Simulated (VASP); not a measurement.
# AlInSb2 (C2) in VASP: a series of runs, part 3 of 3

VASP 6.6.1. The steps go on from the part before.

## 4. Single point, r2SCAN (atom 1 (Al) moved -0.033 Å along Cartesian [1 -1 0])

POSCAR reads:

```
AlInSb2
1.0
    4.4978524117      0.0000000000      0.0000000000
    0.0000000000      4.4978524117      0.0000000000
    0.0000000000      0.0000000000      6.3580304544
Al In Sb
1 1 2
Direct
   -0.0052350886      0.0052350886      0.0000000000
    0.5000000000      0.5000000000      0.5000000000
    0.0000000000      0.5000000000      0.2330317756
    0.5000000000      0.0000000000      0.7669682244
```

INCAR.step1 reads:

```
PREC = Accurate ; ENCUT = 550
ISMEAR = 0 ; SIGMA = 0.05
LREAL = False ; LASPH = True
NELM = 120 ; NBANDS = 21
GGA = PE ; ALGO = Normal
EDIFF = 1E-5 ; LWAVE = True
LCHARG = False ; GGA_COMPAT = False
```

INCAR.step2 reads:

```
PREC = Accurate ; ENCUT = 550
EDIFF = 1E-6 ; ISMEAR = 0
SIGMA = 0.05 ; LREAL = False
LASPH = True ; NELM = 120
ALGO = Normal ; ISIF = 2
LWAVE = False ; LCHARG = False
METAGGA = R2SCAN ; LMIXTAU = True
NBANDS = 21 ; ISTART = 1
GGA_COMPAT = False
```

KPOINTS reads:

```
regular mesh
0
Gamma
  6 6 4
```

Potentials or basis: VASP PAW PBE potentials, release 64 (Al, In_d, Sb).

Started as:

```console
$ cat potpaw_PBE.64/Al/POTCAR potpaw_PBE.64/In_d/POTCAR potpaw_PBE.64/Sb/POTCAR > POTCAR
$ cp INCAR.step1 INCAR
$ mpirun -np 1 vasp_std > vasp.out
$ cp INCAR.step2 INCAR
$ mpirun -np 1 vasp_std > vasp.out
```

OUTCAR:

```text
PREC = Accurate
   ENCUT = 550
   EDIFF = 1E-6
   ISMEAR = 0
   LREAL = False
   LASPH = True
   NELM = 120
   ISIF = 2
   METAGGA = R2SCAN
   ISTART = 1

 ion  position               nearest neighbor table
   1  0.995  0.005  0.000-   3 2.67   4 2.67   4 2.71   3 2.71
   2  0.500  0.500  0.500-   3 2.82   4 2.82   4 2.82   3 2.82
   3  0.000  0.500  0.233-   1 2.67   1 2.71   2 2.82   2 2.82
   4  0.500  0.000  0.767-   1 2.67   1 2.71   2 2.82   2 2.82

  LATTYP: Found a simple tetragonal cell.
 ALAT       =     4.4978524117
 C/A-ratio  =     1.4135702714

  Lattice vectors:

 A1 = (   4.4978524117,   0.0000000000,   0.0000000000)
 A2 = (   0.0000000000,   4.4978524117,   0.0000000000)
 A3 = (   0.0000000000,   0.0000000000,   6.3580304544)

Analysis of symmetry for initial positions (statically):
=====================================================================
 Subroutine PRICEL returns:
 Original cell was already a primitive cell.

 Routine SETGRP: Setting up the symmetry group for a
 simple tetragonal supercell.

 Subroutine GETGRP returns: Found  2 space group operations
 (whereof  2 operations were pure point group operations)
 out of a pool of 16 trial point group operations.

The static configuration has the point symmetry C_2 .

Analysis of symmetry for dynamics (positions and initial velocities):
=====================================================================
 Subroutine PRICEL returns:
 Original cell was already a primitive cell.

 Routine SETGRP: Setting up the symmetry group for a
 simple tetragonal supercell.

 Subroutine GETGRP returns: Found  2 space group operations
 (whereof  2 operations were pure point group operations)
 out of a pool of 16 trial point group operations.

The dynamic configuration has the point symmetry C_2 .

 Subroutine INISYM returns: Found  2 space group operations
 (whereof  2 operations are pure point group operations),
 and found     1 'primitive' translations

----------------------------------------------------------------------------------------

                                     Primitive cell

  volume of cell :     128.6273

  direct lattice vectors                    reciprocal lattice vectors
     4.497852412  0.000000000  0.000000000     0.222328327  0.000000000  0.000000000
     0.000000000  4.497852412  0.000000000     0.000000000  0.222328327  0.000000000
     0.000000000  0.000000000  6.358030454     0.000000000  0.000000000  0.157281411

  length of vectors
     4.497852412  4.497852412  6.358030454     0.222328327  0.222328327  0.157281411

  position of ions in fractional coordinates (direct lattice)
     0.994764911  0.005235089  0.000000000
     0.500000000  0.500000000  0.500000000
     0.000000000  0.500000000  0.233031776
     0.500000000  0.000000000  0.766968224

  ion indices of the primitive-cell ions
   primitive index   ion index
                 1           1
                 2           2
                 3           3
                 4           4

----------------------------------------------------------------------------------------

 KPOINTS: regular mesh

Automatic generation of k-mesh.
 Grid dimensions read from file:
 generate k-points for:    6    6    4

 Generating k-lattice:

  Cartesian coordinates                     Fractional coordinates (reciprocal lattice)
     0.037054721  0.000000000  0.000000000     0.166666667  0.000000000  0.000000000
     0.000000000  0.037054721  0.000000000     0.000000000  0.166666667  0.000000000
     0.000000000  0.000000000  0.039320353     0.000000000  0.000000000  0.250000000

  Length of vectors
     0.037054721  0.037054721  0.039320353

  Shift w.r.t. Gamma in fractional coordinates (k-lattice)
     0.000000000  0.000000000  0.000000000

 Subroutine IBZKPT returns following result:
 ===========================================

 Found     47 irreducible k-points:

 Following reciprocal coordinates:
            Coordinates               Weight
  0.000000  0.000000  0.000000      1.000000
  0.166667  0.000000  0.000000      4.000000
  0.333333  0.000000  0.000000      4.000000
  0.500000  0.000000  0.000000      2.000000
  0.166667  0.166667  0.000000      2.000000
 -0.166667  0.166667  0.000000      2.000000
[... 16 lines left out ...]
  0.333333  0.166667  0.250000      4.000000
 -0.166667  0.333333  0.250000      4.000000
 [... further k-points ...]
   k-points           NKPTS =     47   k-points in BZ     NKDIM =     47   number of bands    NBANDS=     21
   number of dos      NEDOS =    301   number of ions     NIONS =      4
   total plane-waves  NPLWV =  64800
   dimension x,y,z NGX =    36 NGY =   36 NGZ =   50
   dimension x,y,z NGXF=    72 NGYF=   72 NGZF=  100
   ions per type =               1   1   2
   NGX,Y,Z   is equivalent  to a cutoff of  13.31, 13.31, 13.07 a.u.
   NGXF,Y,Z  is equivalent  to a cutoff of  26.61, 26.61, 26.15 a.u.
 SYSTEM =  unknown system
   PREC   = accura    normal or accurate (medium, high low for compatibility)
   ISTART =      1    job   : 0-new  1-cont  2-samecut
   ICHARG =      0    charge: 1-file 2-atom 10-const
   ISPIN  =      1    spin polarized calculation?
   LNONCOLLINEAR =      F non collinear calculations
   LSORBIT =      F    spin-orbit coupling
   LASPH  =      T    aspherical Exc in radial PAW
   ENCUT  =  550.0 eV  40.42 Ry    6.36 a.u.   8.60  8.60 12.16*2*pi/ulx,y,z
   NELM   =    120;   NELMIN=  2; NELMDL=  0     # of ELM steps
   EDIFF  = 0.1E-05   stopping-criterion for ELM
   LREAL  =      F    real-space projection
   EDIFFG = 0.1E-04   stopping-criterion for IOM
   NSW    =      0    number of steps for IOM
   IBRION =     -1    ionic relax: 0-MD 1-quasi-New 2-CG
   NFREE  =      0    steps in history (QN), initial steepest desc. (CG)
   ISIF   =      2    stress and relaxation
   ISYM   =      2    0-nonsym 1-usesym 2-fastsym
   POTIM  = 0.5000    time-step for ionic-motion
   TEBEG  =    0.0;   TEEND  =   0.0 temperature during run
   PSTRESS=    0.0 pullay stress
   NELECT =      26.0000    total number of electrons
   NUPDOWN=      -1.0000    fix difference up-down
   EMIN   =  10.00;   EMAX   =-10.00  energy-range for DOS
   EFERMI =   0.00;   METHOD = LEGACY
   ISMEAR =     0;   SIGMA  =   0.05  broadening in eV -4-tet -1-fermi 0-gaus
   EFERMI_NEDOS =   21; number of points for ismear=-14 and -15
   IALGO  =     38    algorithm
   IMIX   =      4    mixing-type and parameters
     AMIX     =   0.40;   BMIX     =  1.00
     AMIX_MAG =   1.60;   BMIX_MAG =  1.00
  volume/ion in A,a.u.               =      32.16       217.00
  Fermi-wavevector in a.u.,A,eV,Ry     =   0.960775  1.815601 12.559378  0.923088
  Thomas-Fermi vector in A             =   2.090089
   LORBIT       =      0    0 simple, 1 ext, 2 COOP (PROOUT), +10 PAW based schemes
   METAGGA = R2SCAN    functional components
   LHFCALC =     F    Hartree Fock is set to
   AEXX    =    0.0000 exact exchange contribution
   IVDW    =     0    specifies the selected vdW correction
   LEPSILON=     F    determine dielectric tensor
   LRPA    =     F    only Hartree local field effects (RPA)
 non-spin polarized calculation
 Gauss-broadening in eV      SIGMA  =   0.05
  energy-cutoff  :      550.00
  volume of cell :      128.63
 maximum number of plane-waves:      3789
 NGX is ok and might be reduce to    36
   NGX = 17   NGY = 17   NGZ = 25

 number of electron      26.0000010 magnetization

 Free energy of the ion-electron system (eV)
  ---------------------------------------------------
  ext. energy  EPLUGINS =         0.00000000
  ---------------------------------------------------
  free energy    TOTEN  =       -81.66635596 eV

  energy without entropy =      -81.66635596  energy(sigma->0) =      -81.66635596

 E-fermi :   4.8893     XC(G=0):  -9.0794

 val. band max:        4.6100430090   @ k =   0.0000   0.0000   0.0000
 cond. band min:       5.5469573391   @ k =   0.0000   0.0000   0.0000
 fundamental gap:      0.9369143301
 Fermi energy:         4.8892706247

 k-point     1 :       0.0000    0.0000    0.0000
  band No.  band energies     occupation
      1     -10.3797      2.00000
      2     -10.3125      2.00000
      3     -10.3125      2.00000
      4     -10.2457      2.00000
      5     -10.2384      2.00000
      6      -6.4245      2.00000
[... 13 lines left out ...]
     20      11.1706      0.00000
     21      12.6221      0.00000
[... 529 lines left out ...]
 k-point    24 :      -0.1667    0.3333    0.2500
  band No.  band energies     occupation
      1     -10.3641      2.00000
      2     -10.3377      2.00000
      3     -10.3094      2.00000
      4     -10.2478      2.00000
      5     -10.2377      2.00000
      6      -5.4553      2.00000
[... 13 lines left out ...]
     20      10.2878      0.00000
     21      11.0921      0.00000

 [... further k-points ...]
[... 5 lines left out ...]
  --------------------------------------------------------------------------------------
  -------------------------------------------------------------------------------------
  Total        0.0746841      0.0746841      0.0725716      0.0057532      0.1585356      0.1585357
  in kB        0.9302625      0.9302625      0.9039500      0.0716620      1.9747150      1.9747162
  external PRESSURE =       0.9214917 kB  Pullay stress =       0.0000000 kB

 VOLUME and BASIS-vectors are now :
 -----------------------------------------------------------------------------
  energy-cutoff  :      550.00
  volume of cell :      128.63
      direct lattice vectors                 reciprocal lattice vectors
     4.497852412  0.000000000  0.000000000     0.222328327  0.000000000  0.000000000
     0.000000000  4.497852412  0.000000000     0.000000000  0.222328327  0.000000000
     0.000000000  0.000000000  6.358030454     0.000000000  0.000000000  0.157281411

 POSITION                                       TOTAL-FORCE (eV/Angst)
 -----------------------------------------------------------------------------------
      4.47431      0.02355      0.00000         0.169635     -0.169635      0.000000
      2.24893      2.24893      3.17902         0.013446     -0.013446      0.000000
      0.00000      2.24893      1.48162        -0.019045      0.164036      0.014823
      2.24893      0.00000      4.87641        -0.164036      0.019045     -0.014823
 -----------------------------------------------------------------------------------
    total drift:                                0.000227     -0.000227      0.000000

  FREE ENERGIE OF THE ION-ELECTRON SYSTEM (eV)
  ---------------------------------------------------
  free  energy   TOTEN  =       -81.6663559566 eV

  energy  without entropy=      -81.6663559566  energy(sigma->0) =      -81.66635596
```

It took 8.7 min on 1 thread of Intel Xeon 8259CL, shared host; peak memory 0.36 GiB.

Results:

```
Free energy            : -81.6664 eV
Pressure               : 0.1 GPa
Largest force          : 0.240 eV/Å
Band gap on the k mesh : 0.94 eV
```

Forces on the atoms (eV/Å):
```
Al   0.170 -0.170  0.000
In   0.013 -0.013  0.000
Sb  -0.019  0.164  0.015
Sb  -0.164  0.019 -0.015
```

Caveat: the cell differs from its parent crystal (atom 1 (Al) moved -0.033 Å along Cartesian [1 -1 0]); the PAW data sets were made with another functional, which shifts forces and pressure a little; spin-orbit coupling is left out, which moves the levels of the heavy elements. A k mesh can miss the band edges.

## 5. Overview

| cell | gap on the mesh (eV) | pressure (GPa) | largest force (eV/Å) |
| --- | --- | --- | --- |
| as given, atomic positions A | 0.89 | 0.2 | 0.72 |
| as given, atomic positions B | 0.92 | 0.1 | 0.48 |
| as given, atomic positions C | 0.94 | 0.1 | 0.24 |

Alike in all rows: task single point; level r2SCAN; potentials or basis VASP PAW PBE potentials, release 64 (Al, In_d, Sb); no spin polarisation; k mesh 6 × 6 × 4; cutoff (eV) 550; smearing gaussian 0.05 eV.

Caveats: the PAW data sets were made with another functional, which shifts forces and pressure a little; spin-orbit coupling is left out, which moves the levels of the heavy elements.

Total energies depend on the potentials used, so only differences within one code and one set of settings carry meaning.
